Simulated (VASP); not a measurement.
# TaTi3 (Pm-3m) in VASP: single point with LDA

Aim: the single point of TaTi3 with LDA.

All numbers are computed with VASP 6.6.1; they aren't measurements. Logs are shortened: lines on timing, memory, paths and dates and some standing lists are left out, and cuts for length are marked.

## 1. The cell of the first run

Symmetry: Pm-3m, No. 221, cubic system. Conventional cell: a = 4.133 Å, b = 4.133 Å, c = 4.133 Å, α = 90.00°, β = 90.00°, γ = 90.00°. Within 3.8 Å of Ti (site symmetry 4/mmm) lie 8 Ti at 2.92 Å and 4 Ta at 2.92 Å. Within 3.8 Å of Ta (site symmetry m-3m) lie 12 Ti at 2.92 Å.

## 2. Single point, LDA

File INCAR:

```
PREC = Accurate
ENCUT = 500
EDIFF = 1E-6
ISMEAR = 1
SIGMA = 0.05
LREAL = False
LASPH = True
NELM = 120
ALGO = Normal
ISIF = 2
LWAVE = False
LCHARG = False
NBANDS = 32
GGA_COMPAT = False
```

File KPOINTS:

```
Automatic mesh
0
Gamma
  5 5 5
```

File POSCAR:

```
TaTi3
1.0
    4.1330540000      0.0000000000      0.0000000000
    0.0000000000      4.1330540000      0.0000000000
    0.0000000000      0.0000000000      4.1330540000
Ti Ta
3 1
Direct
    0.0000000000      0.5000000000      0.5000000000
    0.5000000000      0.0000000000      0.5000000000
    0.5000000000      0.5000000000      0.0000000000
    0.0000000000      0.0000000000      0.0000000000
```

Potentials or basis: VASP PAW LDA potentials, release 64 (Ti_sv, Ta_pv).

On the command line:

```console
cat potpaw_LDA.64/Ti_sv/POTCAR potpaw_LDA.64/Ta_pv/POTCAR > POTCAR
mpirun -np 1 vasp_std > vasp.out
```

OUTCAR:

```text
PREC = Accurate
   ENCUT = 500
   EDIFF = 1E-6
   ISMEAR = 1
   LREAL = False
   LASPH = True
   NELM = 120
   ISIF = 2

 ion  position               nearest neighbor table
   1  0.000  0.500  0.500-   4 2.92   4 2.92   4 2.92   4 2.92
   2  0.500  0.000  0.500-   4 2.92   4 2.92   4 2.92   4 2.92
   3  0.500  0.500  0.000-   4 2.92   4 2.92   4 2.92   4 2.92
   4  0.000  0.000  0.000-   1 2.92   2 2.92   3 2.92   1 2.92   2 2.92   1 2.92   3 2.92   1 2.92
                             2 2.92   3 2.92   2 2.92   3 2.92

  LATTYP: Found a simple cubic cell.
 ALAT       =     4.1330540000

  Lattice vectors:

 A1 = (   4.1330540000,   0.0000000000,   0.0000000000)
 A2 = (   0.0000000000,   4.1330540000,   0.0000000000)
 A3 = (   0.0000000000,   0.0000000000,   4.1330540000)

Analysis of symmetry for initial positions (statically):
=====================================================================
 Subroutine PRICEL returns:
 Original cell was already a primitive cell.

 Routine SETGRP: Setting up the symmetry group for a
 simple cubic supercell.

 Subroutine GETGRP returns: Found 48 space group operations
 (whereof 48 operations were pure point group operations)
 out of a pool of 48 trial point group operations.

The static configuration has the point symmetry O_h .

Analysis of symmetry for dynamics (positions and initial velocities):
=====================================================================
 Subroutine PRICEL returns:
 Original cell was already a primitive cell.

 Routine SETGRP: Setting up the symmetry group for a
 simple cubic supercell.

 Subroutine GETGRP returns: Found 48 space group operations
 (whereof 48 operations were pure point group operations)
 out of a pool of 48 trial point group operations.

The dynamic configuration has the point symmetry O_h .

 Subroutine INISYM returns: Found 48 space group operations
 (whereof 48 operations are pure point group operations),
 and found     1 'primitive' translations

----------------------------------------------------------------------------------------

                                     Primitive cell

  volume of cell :      70.6014

  direct lattice vectors                    reciprocal lattice vectors
     4.133054000  0.000000000  0.000000000     0.241951835  0.000000000  0.000000000
     0.000000000  4.133054000  0.000000000     0.000000000  0.241951835  0.000000000
     0.000000000  0.000000000  4.133054000     0.000000000  0.000000000  0.241951835

  length of vectors
     4.133054000  4.133054000  4.133054000     0.241951835  0.241951835  0.241951835

  position of ions in fractional coordinates (direct lattice)
     0.000000000  0.500000000  0.500000000
     0.500000000  0.000000000  0.500000000
     0.500000000  0.500000000  0.000000000
     0.000000000  0.000000000  0.000000000

  ion indices of the primitive-cell ions
   primitive index   ion index
                 1           1
                 2           2
                 3           3
                 4           4

----------------------------------------------------------------------------------------

 KPOINTS: Automatic mesh

Automatic generation of k-mesh.
 Grid dimensions read from file:
 generate k-points for:    5    5    5

 Generating k-lattice:

  Cartesian coordinates                     Fractional coordinates (reciprocal lattice)
     0.048390367  0.000000000  0.000000000     0.200000000  0.000000000  0.000000000
     0.000000000  0.048390367  0.000000000     0.000000000  0.200000000  0.000000000
     0.000000000  0.000000000  0.048390367     0.000000000  0.000000000  0.200000000

  Length of vectors
     0.048390367  0.048390367  0.048390367

  Shift w.r.t. Gamma in fractional coordinates (k-lattice)
     0.000000000  0.000000000  0.000000000

 Subroutine IBZKPT returns following result:
 ===========================================

 Found     10 irreducible k-points:

 Following reciprocal coordinates:
            Coordinates               Weight
  0.000000  0.000000  0.000000      1.000000
  0.200000  0.000000  0.000000      6.000000
  0.400000  0.000000  0.000000      6.000000
  0.200000  0.200000  0.000000     12.000000
  0.400000  0.200000  0.000000     24.000000
  0.400000  0.400000  0.000000     12.000000
  0.200000  0.200000  0.200000      8.000000
  0.400000  0.200000  0.200000     24.000000
  0.400000  0.400000  0.200000     24.000000
  0.400000  0.400000  0.400000      8.000000
   k-points           NKPTS =     10   k-points in BZ     NKDIM =     10   number of bands    NBANDS=     32
   number of dos      NEDOS =    301   number of ions     NIONS =      4
   total plane-waves  NPLWV =  27000
   dimension x,y,z NGX =    30 NGY =   30 NGZ =   30
   dimension x,y,z NGXF=    60 NGYF=   60 NGZF=   60
   ions per type =               3   1
   NGX,Y,Z   is equivalent  to a cutoff of  12.07, 12.07, 12.07 a.u.
   NGXF,Y,Z  is equivalent  to a cutoff of  24.13, 24.13, 24.13 a.u.
 SYSTEM =  unknown system
   PREC   = accura    normal or accurate (medium, high low for compatibility)
   ISTART =      0    job   : 0-new  1-cont  2-samecut
   ICHARG =      2    charge: 1-file 2-atom 10-const
   ISPIN  =      1    spin polarized calculation?
   LNONCOLLINEAR =      F non collinear calculations
   LSORBIT =      F    spin-orbit coupling
   LASPH  =      T    aspherical Exc in radial PAW
   ENCUT  =  500.0 eV  36.75 Ry    6.06 a.u.   7.54  7.54  7.54*2*pi/ulx,y,z
   NELM   =    120;   NELMIN=  2; NELMDL= -5     # of ELM steps
   EDIFF  = 0.1E-05   stopping-criterion for ELM
   LREAL  =      F    real-space projection
   EDIFFG = 0.1E-04   stopping-criterion for IOM
   NSW    =      0    number of steps for IOM
   IBRION =     -1    ionic relax: 0-MD 1-quasi-New 2-CG
   NFREE  =      0    steps in history (QN), initial steepest desc. (CG)
   ISIF   =      2    stress and relaxation
   ISYM   =      2    0-nonsym 1-usesym 2-fastsym
   POTIM  = 0.5000    time-step for ionic-motion
   TEBEG  =    0.0;   TEEND  =   0.0 temperature during run
   PSTRESS=    0.0 pullay stress
   NELECT =      47.0000    total number of electrons
   NUPDOWN=      -1.0000    fix difference up-down
   EMIN   =  10.00;   EMAX   =-10.00  energy-range for DOS
   EFERMI =   0.00;   METHOD = LEGACY
   ISMEAR =     1;   SIGMA  =   0.05  broadening in eV -4-tet -1-fermi 0-gaus
   EFERMI_NEDOS =   21; number of points for ismear=-14 and -15
   IALGO  =     38    algorithm
   IMIX   =      4    mixing-type and parameters
     AMIX     =   0.40;   BMIX     =  1.00
     AMIX_MAG =   1.60;   BMIX_MAG =  1.00
  volume/ion in A,a.u.               =      17.65       119.11
  Fermi-wavevector in a.u.,A,eV,Ry     =   1.429452  2.701273 27.801250  2.043334
  Thomas-Fermi vector in A             =   2.549404
   LORBIT       =      0    0 simple, 1 ext, 2 COOP (PROOUT), +10 PAW based schemes
   GGA     = CA    functional components
   LHFCALC =     F    Hartree Fock is set to
   AEXX    =    0.0000 exact exchange contribution
   IVDW    =     0    specifies the selected vdW correction
   LEPSILON=     F    determine dielectric tensor
   LRPA    =     F    only Hartree local field effects (RPA)
 non-spin polarized calculation
 Methfessel and Paxton  Order N= 1 SIGMA  =   0.05
  energy-cutoff  :      500.00
  volume of cell :       70.60
 maximum number of plane-waves:      1812
 NGX is ok and might be reduce to    30
   NGX = 15   NGY = 15   NGZ = 15

 number of electron      47.0000032 magnetization

 Free energy of the ion-electron system (eV)
  ---------------------------------------------------
  ext. energy  EPLUGINS =         0.00000000
  ---------------------------------------------------
  free energy    TOTEN  =       -37.93440547 eV

  energy without entropy =      -37.93276894  energy(sigma->0) =      -37.93385996

 E-fermi :   7.3741     XC(G=0): -12.0255

 val. band max:        7.3671550862   @ k =   0.4000   0.4000   0.4000
 cond. band min:       7.3748625496   @ k =   0.4000   0.2000   0.0000
 fundamental gap:      0.0077074634
 Fermi energy:         7.3741094663

 k-point     1 :       0.0000    0.0000    0.0000
  band No.  band energies     occupation
      1     -48.7014      2.00000
      2     -48.5807      2.00000
      3     -48.5807      2.00000
      4     -26.5363      2.00000
      5     -26.5363      2.00000
      6     -26.5363      2.00000
[... 24 lines left out ...]
     31      10.7468      0.00000
     32      11.0638      0.00000

 k-point     2 :       0.2000    0.0000    0.0000
  band No.  band energies     occupation
      1     -48.6913      2.00000
      2     -48.5908      2.00000
      3     -48.5806      2.00000
      4     -26.5223      2.00000
      5     -26.5223      2.00000
      6     -26.5167      2.00000
[... 24 lines left out ...]
     31      10.3782      0.00000
     32      11.0013      0.00000

 k-point     3 :       0.4000    0.0000    0.0000
  band No.  band energies     occupation
      1     -48.6680      2.00000
      2     -48.6143      2.00000
      3     -48.5804      2.00000
      4     -26.4988      2.00000
      5     -26.4988      2.00000
      6     -26.4838      2.00000
[... 24 lines left out ...]
     31       9.8502      0.00000
     32       9.9400      0.00000

 k-point     4 :       0.2000    0.2000    0.0000
  band No.  band energies     occupation
      1     -48.6820      2.00000
      2     -48.5945      2.00000
      3     -48.5860      2.00000
      4     -26.5310      2.00000
      5     -26.5091      2.00000
      6     -26.4946      2.00000
[... 164 lines left out ...]
     31       9.3231      0.00000
     32       9.9610      0.00000

 k-point     9 :       0.4000    0.4000    0.2000
  band No.  band energies     occupation
      1     -48.6369      2.00000
      2     -48.6166      2.00000
      3     -48.6079      2.00000
      4     -26.5462      2.00000
      5     -26.5413      2.00000
      6     -26.4984      2.00000
[... 24 lines left out ...]
     31       8.7248      0.00000
     32      10.1053      0.00000

 k-point    10 :       0.4000    0.4000    0.4000
  band No.  band energies     occupation
      1     -48.6279      2.00000
      2     -48.6163      2.00000
      3     -48.6163      2.00000
      4     -26.5754      2.00000
      5     -26.5754      2.00000
      6     -26.5540      2.00000
[... 24 lines left out ...]
     31       8.1798     -0.00000
     32      10.7934      0.00000

------------------------ aborting loop because EDIFF is reached ----------------------------------------

  FORCE on cell =-STRESS in cart. coord.  units (eV):
  Direction    XX          YY          ZZ          XY          YZ          ZX
  --------------------------------------------------------------------------------------
  -------------------------------------------------------------------------------------
  Total       -4.1779613     -4.1779613     -4.1779613     -0.0000000     -0.0000000      0.0000000
  in kB      -94.8116614    -94.8116614    -94.8116614     -0.0000000     -0.0000000      0.0000000
  external PRESSURE =     -94.8116614 kB  Pullay stress =       0.0000000 kB

 VOLUME and BASIS-vectors are now :
 -----------------------------------------------------------------------------
  energy-cutoff  :      500.00
  volume of cell :       70.60
      direct lattice vectors                 reciprocal lattice vectors
     4.133054000  0.000000000  0.000000000     0.241951835  0.000000000  0.000000000
     0.000000000  4.133054000  0.000000000     0.000000000  0.241951835  0.000000000
     0.000000000  0.000000000  4.133054000     0.000000000  0.000000000  0.241951835

 POSITION                                       TOTAL-FORCE (eV/Angst)
 -----------------------------------------------------------------------------------
      0.00000      2.06653      2.06653         0.000000      0.000000      0.000000
      2.06653      0.00000      2.06653         0.000000      0.000000      0.000000
      2.06653      2.06653      0.00000         0.000000      0.000000      0.000000
      0.00000      0.00000      0.00000         0.000000      0.000000      0.000000
 -----------------------------------------------------------------------------------
    total drift:                                0.000000      0.000000     -0.000000

  FREE ENERGIE OF THE ION-ELECTRON SYSTEM (eV)
  ---------------------------------------------------
  free  energy   TOTEN  =       -37.9344054749 eV

  energy  without entropy=      -37.9327689390  energy(sigma->0) =      -37.93385996
```

Run time: 32 s. Hardware: 1 thread of Intel Xeon Platinum 8375C at 2.90GHz (Ice Lake), shared host; peak memory 0.15 GiB.

Results:

* Free energy: -37.9344 eV
* Pressure: -9.5 GPa
* Band gap on the k mesh: zero (an odd number of electrons rules out a gap without spin polarisation)

Caveat: the cell stands under tension; spin-orbit coupling is left out, which moves the levels of the heavy elements.
